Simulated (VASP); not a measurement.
# PIr2 (Fm-3m) in VASP: single point with r2SCAN

Aim: the single point of PIr2 with r2SCAN.

Everything below comes from runs of VASP 6.6.1. Logs are shortened: lines on timing, memory, paths and dates and some standing lists are left out, and cuts for length are marked.

### 1 The crystal as given

The structure is cubic, space group Fm-3m (No. 225). The conventional cell has a = 5.535 Å, b = 5.535 Å, c = 5.535 Å, α = 90.00°, β = 90.00°, γ = 90.00°. P (site symmetry m-3m) is surrounded by 8 Ir at 2.40 Å. Ir (site symmetry -43m) has 4 P at 2.40 Å as nearest neighbours.

### 2 Single point, r2SCAN

File POSCAR:

```
PIr2
1.0
    0.0000000000      2.7672641300      2.7672641300
    2.7672641300      0.0000000000      2.7672641300
    2.7672641300      2.7672641300      0.0000000000
P Ir
1 2
Direct
    0.0000000000      0.0000000000      0.0000000000
    0.2500000000      0.2500000000      0.2500000000
    0.7500000000      0.7500000000      0.7500000000
```

File INCAR.step1:

```
SYSTEM = PIr2
PREC     = Accurate       ! precision mode
ENCUT    = 520            ! plane-wave cutoff, eV
ISMEAR   = -1             ! smearing method
SIGMA    = 0.1            ! smearing width, eV
LREAL    = .FALSE.        ! projectors in reciprocal space
LASPH    = .TRUE.         ! aspherical terms in the spheres
NELM     = 80             ! most SCF steps
NBANDS   = 18             ! bands
GGA      = PE             ! functional
ALGO     = Normal         ! electronic algorithm
EDIFF    = 1E-4           ! SCF threshold, eV
LWAVE    = .TRUE.         ! write WAVECAR
LCHARG   = .FALSE.        ! write CHGCAR
```

File INCAR.step2:

```
SYSTEM = PIr2
PREC     = Accurate       ! precision mode
ENCUT    = 520            ! plane-wave cutoff, eV
EDIFF    = 1E-6           ! SCF threshold, eV
ISMEAR   = -1             ! smearing method
SIGMA    = 0.1            ! smearing width, eV
LREAL    = .FALSE.        ! projectors in reciprocal space
LASPH    = .TRUE.         ! aspherical terms in the spheres
NELM     = 80             ! most SCF steps
ALGO     = Normal         ! electronic algorithm
ISIF     = 2              ! what is computed and relaxed
LWAVE    = .FALSE.        ! write WAVECAR
LCHARG   = .FALSE.        ! write CHGCAR
METAGGA  = R2SCAN         ! meta-GGA
LMIXTAU  = .TRUE.       
NBANDS   = 18             ! bands
ISTART   = 1
```

File KPOINTS:

```
regular mesh
0
G
  11 11 11
  0 0 0
```

Potentials or basis: VASP PAW PBE potentials, release 64 (P, Ir).

Launch:

```console
$ cat potpaw_PBE.64/P/POTCAR potpaw_PBE.64/Ir/POTCAR > POTCAR
$ cp INCAR.step1 INCAR
$ mpirun -np 1 vasp_std > vasp.out
$ cp INCAR.step2 INCAR
$ mpirun -np 1 vasp_std > vasp.out
```

OUTCAR:

```text
SYSTEM = PIr2
   PREC = Accurate
   ENCUT = 520
   EDIFF = 1E-6
   ISMEAR = -1
   LREAL = .FALSE.
   LASPH = .TRUE.
   NELM = 80
   ISIF = 2
   METAGGA = R2SCAN
   ISTART = 1

 ion  position               nearest neighbor table
   1  0.000  0.000  0.000-   3 2.40   3 2.40   3 2.40   2 2.40   3 2.40   2 2.40   2 2.40   2 2.40

   2  0.250  0.250  0.250-   1 2.40   1 2.40   1 2.40   1 2.40   3 2.77   3 2.77   3 2.77   3 2.77
                             3 2.77   3 2.77
   3  0.750  0.750  0.750-   1 2.40   1 2.40   1 2.40   1 2.40   2 2.77   2 2.77   2 2.77   2 2.77
                             2 2.77   2 2.77

  LATTYP: Found a face centered cubic cell.
 ALAT       =     5.5345282600

  Lattice vectors:

 A1 = (   0.0000000000,   2.7672641300,   2.7672641300)
 A2 = (   2.7672641300,   0.0000000000,   2.7672641300)
 A3 = (   2.7672641300,   2.7672641300,   0.0000000000)

Analysis of symmetry for initial positions (statically):
=====================================================================
 Subroutine PRICEL returns:
 Original cell was already a primitive cell.

 Routine SETGRP: Setting up the symmetry group for a
 face centered cubic supercell.

 Subroutine GETGRP returns: Found 48 space group operations
 (whereof 48 operations were pure point group operations)
 out of a pool of 48 trial point group operations.

The static configuration has the point symmetry O_h .

Analysis of symmetry for dynamics (positions and initial velocities):
=====================================================================
 Subroutine PRICEL returns:
 Original cell was already a primitive cell.

 Routine SETGRP: Setting up the symmetry group for a
 face centered cubic supercell.

 Subroutine GETGRP returns: Found 48 space group operations
 (whereof 48 operations were pure point group operations)
 out of a pool of 48 trial point group operations.

The dynamic configuration has the point symmetry O_h .

 Subroutine INISYM returns: Found 48 space group operations
 (whereof 48 operations are pure point group operations),
 and found     1 'primitive' translations

----------------------------------------------------------------------------------------

                                     Primitive cell

  volume of cell :      42.3820

  direct lattice vectors                    reciprocal lattice vectors
     0.000000000  2.767264130  2.767264130    -0.180683873  0.180683873  0.180683873
     2.767264130  0.000000000  2.767264130     0.180683873 -0.180683873  0.180683873
     2.767264130  2.767264130  0.000000000     0.180683873  0.180683873 -0.180683873

  length of vectors
     3.913502463  3.913502463  3.913502463     0.312953648  0.312953648  0.312953648

  position of ions in fractional coordinates (direct lattice)
     0.000000000  0.000000000  0.000000000
     0.250000000  0.250000000  0.250000000
     0.750000000  0.750000000  0.750000000

  ion indices of the primitive-cell ions
   primitive index   ion index
                 1           1
                 2           2
                 3           3

----------------------------------------------------------------------------------------

 KPOINTS: regular mesh

Automatic generation of k-mesh.
 Grid dimensions read from file:
 generate k-points for:   11   11   11

 Generating k-lattice:

  Cartesian coordinates                     Fractional coordinates (reciprocal lattice)
    -0.016425807  0.016425807  0.016425807     0.090909091  0.000000000  0.000000000
     0.016425807 -0.016425807  0.016425807     0.000000000  0.090909091  0.000000000
     0.016425807  0.016425807 -0.016425807     0.000000000  0.000000000  0.090909091

  Length of vectors
     0.028450332  0.028450332  0.028450332

  Shift w.r.t. Gamma in fractional coordinates (k-lattice)
     0.000000000  0.000000000  0.000000000

 Subroutine IBZKPT returns following result:
 ===========================================

 Found     56 irreducible k-points:

 Following reciprocal coordinates:
            Coordinates               Weight
  0.000000  0.000000  0.000000      1.000000
  0.090909  0.000000  0.000000      8.000000
  0.181818  0.000000  0.000000      8.000000
  0.272727  0.000000  0.000000      8.000000
  0.363636  0.000000  0.000000      8.000000
  0.454545  0.000000  0.000000      8.000000
[... 16 lines left out ...]
 -0.272727  0.181818  0.000000     24.000000
 -0.181818  0.181818  0.000000     12.000000
 [... further k-points ...]
   k-points           NKPTS =     56   k-points in BZ     NKDIM =     56   number of bands    NBANDS=     18
   number of dos      NEDOS =    301   number of ions     NIONS =      3
   total plane-waves  NPLWV =  27000
   dimension x,y,z NGX =    30 NGY =   30 NGZ =   30
   dimension x,y,z NGXF=    60 NGYF=   60 NGZF=   60
   ions per type =               1   2
   NGX,Y,Z   is equivalent  to a cutoff of  12.74, 12.74, 12.74 a.u.
   NGXF,Y,Z  is equivalent  to a cutoff of  25.49, 25.49, 25.49 a.u.
 SYSTEM =  PIr2
   PREC   = accura    normal or accurate (medium, high low for compatibility)
   ISTART =      1    job   : 0-new  1-cont  2-samecut
   ICHARG =      0    charge: 1-file 2-atom 10-const
   ISPIN  =      1    spin polarized calculation?
   LNONCOLLINEAR =      F non collinear calculations
   LSORBIT =      F    spin-orbit coupling
   LASPH  =      T    aspherical Exc in radial PAW
   ENCUT  =  520.0 eV  38.22 Ry    6.18 a.u.   7.28  7.28  7.28*2*pi/ulx,y,z
   NELM   =     80;   NELMIN=  2; NELMDL=  0     # of ELM steps
   EDIFF  = 0.1E-05   stopping-criterion for ELM
   LREAL  =      F    real-space projection
   EDIFFG = 0.1E-04   stopping-criterion for IOM
   NSW    =      0    number of steps for IOM
   IBRION =     -1    ionic relax: 0-MD 1-quasi-New 2-CG
   NFREE  =      0    steps in history (QN), initial steepest desc. (CG)
   ISIF   =      2    stress and relaxation
   ISYM   =      2    0-nonsym 1-usesym 2-fastsym
   POTIM  = 0.5000    time-step for ionic-motion
   TEBEG  =    0.0;   TEEND  =   0.0 temperature during run
   PSTRESS=    0.0 pullay stress
   NELECT =      23.0000    total number of electrons
   NUPDOWN=      -1.0000    fix difference up-down
   EMIN   =  10.00;   EMAX   =-10.00  energy-range for DOS
   EFERMI =   0.00;   METHOD = LEGACY
   ISMEAR =    -1;   SIGMA  =   0.10  broadening in eV -4-tet -1-fermi 0-gaus
   EFERMI_NEDOS =   21; number of points for ismear=-14 and -15
   IALGO  =     38    algorithm
   IMIX   =      4    mixing-type and parameters
     AMIX     =   0.40;   BMIX     =  1.00
     AMIX_MAG =   1.60;   BMIX_MAG =  1.00
  volume/ion in A,a.u.               =      14.13        95.34
  Fermi-wavevector in a.u.,A,eV,Ry     =   1.335335  2.523417 24.260807  1.783119
  Thomas-Fermi vector in A             =   2.464047
   LORBIT       =      0    0 simple, 1 ext, 2 COOP (PROOUT), +10 PAW based schemes
   METAGGA = R2SCAN    functional components
   LHFCALC =     F    Hartree Fock is set to
   AEXX    =    0.0000 exact exchange contribution
   IVDW    =     0    specifies the selected vdW correction
   LEPSILON=     F    determine dielectric tensor
   LRPA    =     F    only Hartree local field effects (RPA)
 non-spin polarized calculation
  energy-cutoff  :      520.00
  volume of cell :       42.38
 maximum number of plane-waves:      1159
 NGX is ok and might be reduce to    30
   NGX = 15   NGY = 15   NGZ = 15

 number of electron      23.0000001 magnetization

 Free energy of the ion-electron system (eV)
  ---------------------------------------------------
  ext. energy  EPLUGINS =         0.00000000
  ---------------------------------------------------
  free energy    TOTEN  =      -115.13499615 eV

  energy without entropy =     -115.10950967  energy(sigma->0) =     -115.12225291

 E-fermi :   9.8828     XC(G=0): -14.0314

 val. band max:        9.8470036310   @ k =   0.2727   0.0000   0.0000
 cond. band min:       9.9266020353   @ k =   0.3636   0.2727   0.0909
 fundamental gap:      0.0795984043
 Fermi energy:         9.8827943784

 k-point     1 :       0.0000    0.0000    0.0000
  band No.  band energies     occupation
      1      -5.3612      2.00000
      2       1.8074      2.00000
      3       1.8074      2.00000
      4       1.8074      2.00000
      5       3.6589      2.00000
      6       3.6589      2.00000
[... 10 lines left out ...]
     17      15.0469      0.00000
     18      15.0469      0.00000

 k-point     2 :       0.0909    0.0000    0.0000
  band No.  band energies     occupation
      1      -5.2526      2.00000
      2       1.7692      2.00000
      3       1.8810      2.00000
      4       1.8810      2.00000
      5       3.7562      2.00000
      6       3.7562      2.00000
[... 10 lines left out ...]
     17      15.6727      0.00000
     18      15.6727      0.00000

 k-point     3 :       0.1818    0.0000    0.0000
  band No.  band energies     occupation
      1      -4.9470      2.00000
      2       1.6900      2.00000
      3       2.0919      2.00000
      4       2.0919      2.00000
      5       4.0457      2.00000
      6       4.0457      2.00000
[... 10 lines left out ...]
     17      16.7341      0.00000
     18      16.7341      0.00000

 k-point     4 :       0.2727    0.0000    0.0000
  band No.  band energies     occupation
      1      -4.5092      2.00000
      2       1.6386      2.00000
      3       2.4070      2.00000
      4       2.4071      2.00000
      5       4.5178      2.00000
      6       4.5178      2.00000
[... 10 lines left out ...]
     17      17.6625      0.00000
     18      17.6625      0.00000

 k-point     5 :       0.3636    0.0000    0.0000
  band No.  band energies     occupation
      1      -4.0596      2.00000
      2       1.6547      2.00000
      3       2.7561      2.00000
      4       2.7561      2.00000
      5       5.1433      2.00000
      6       5.1433      2.00000
[... 10 lines left out ...]
     17      18.1965      0.00000
     18      18.1965      0.00000

 k-point     6 :       0.4545    0.0000    0.0000
  band No.  band energies     occupation
      1      -3.7650      2.00000
      2       1.7049      2.00000
      3       3.0079      2.00000
      4       3.0079      2.00000
      5       5.8019      2.00000
      6       5.8019      2.00000
[... 307 lines left out ...]
 k-point    21 :      -0.4545    0.1818    0.0000
  band No.  band energies     occupation
      1      -3.5690      2.00000
      2       1.7423      2.00000
      3       2.6753      2.00000
      4       3.3296      2.00000
      5       5.2564      2.00000
      6       5.6847      2.00000
[... 10 lines left out ...]
     17      19.1275      0.00000
     18      19.2659      0.00000

 k-point    22 :      -0.3636    0.1818    0.0000
  band No.  band energies     occupation
      1      -3.6622      2.00000
      2       1.8308      2.00000
      3       2.6648      2.00000
      4       3.0731      2.00000
      5       5.1020      2.00000
      6       6.0069      2.00000
[... 10 lines left out ...]
     17      18.7718      0.00000
     18      19.7106      0.00000

 k-point    23 :      -0.2727    0.1818    0.0000
  band No.  band energies     occupation
      1      -3.9742      2.00000
      2       1.6356      2.00000
      3       2.7052      2.00000
      4       2.8403      2.00000
      5       4.7297      2.00000
      6       5.4869      2.00000
[... 10 lines left out ...]
     17      17.8696      0.00000
     18      20.0839      0.00000

 k-point    24 :      -0.1818    0.1818    0.0000
  band No.  band energies     occupation
      1      -4.3745      2.00000
      2       1.5377      2.00000
      3       2.3731      2.00000
      4       2.7381      2.00000
      5       4.3632      2.00000
      6       4.8621      2.00000
[... 10 lines left out ...]
     17      17.1981      0.00000
     18      19.3694      0.00000

 [... further k-points ...]
[... 5 lines left out ...]
  --------------------------------------------------------------------------------------
  -------------------------------------------------------------------------------------
  Total        1.0390514      1.0390514      1.0390514      0.0000000      0.0000000     -0.0000000
  in kB       39.2794857     39.2794857     39.2794857      0.0000000      0.0000000     -0.0000000
  external PRESSURE =      39.2794857 kB  Pullay stress =       0.0000000 kB

 VOLUME and BASIS-vectors are now :
 -----------------------------------------------------------------------------
  energy-cutoff  :      520.00
  volume of cell :       42.38
      direct lattice vectors                 reciprocal lattice vectors
     0.000000000  2.767264130  2.767264130    -0.180683873  0.180683873  0.180683873
     2.767264130  0.000000000  2.767264130     0.180683873 -0.180683873  0.180683873
     2.767264130  2.767264130  0.000000000     0.180683873  0.180683873 -0.180683873

 POSITION                                       TOTAL-FORCE (eV/Angst)
 -----------------------------------------------------------------------------------
      0.00000      0.00000      0.00000        -0.000000     -0.000000      0.000000
      1.38363      1.38363      1.38363         0.000000      0.000000      0.000000
      4.15090      4.15090      4.15090        -0.000000     -0.000000     -0.000000
 -----------------------------------------------------------------------------------
    total drift:                               -0.000000      0.000000      0.000000

  FREE ENERGIE OF THE ION-ELECTRON SYSTEM (eV)
  ---------------------------------------------------
  free  energy   TOTEN  =      -115.1349961524 eV

  energy  without entropy=     -115.1095096686  energy(sigma->0) =     -115.12225291
```

Run time: 70 s. Hardware: 1 thread of Intel Xeon 6975P-C (Granite Rapids), shared host; peak memory 0.2 GiB.

What came out:

* Free energy: -115.1350 eV
* Pressure: 3.9 GPa
* Band gap on the k mesh: none (metal or under the smearing width)

Levels at points of the mesh, in eV from the Fermi level:
```csv
k point,band 9,band 10,band 11,band 12,band 13,band 14,band 15,band 16
"(0.00, 0.00, 0.00)",-0.71,0.79,1.69,1.69,4.62,4.62,4.62,5.16
```

Caveat: the PAW data sets were made with another functional, which shifts forces and pressure a little. Spin-orbit coupling is left out, which matters for the levels of Ir.
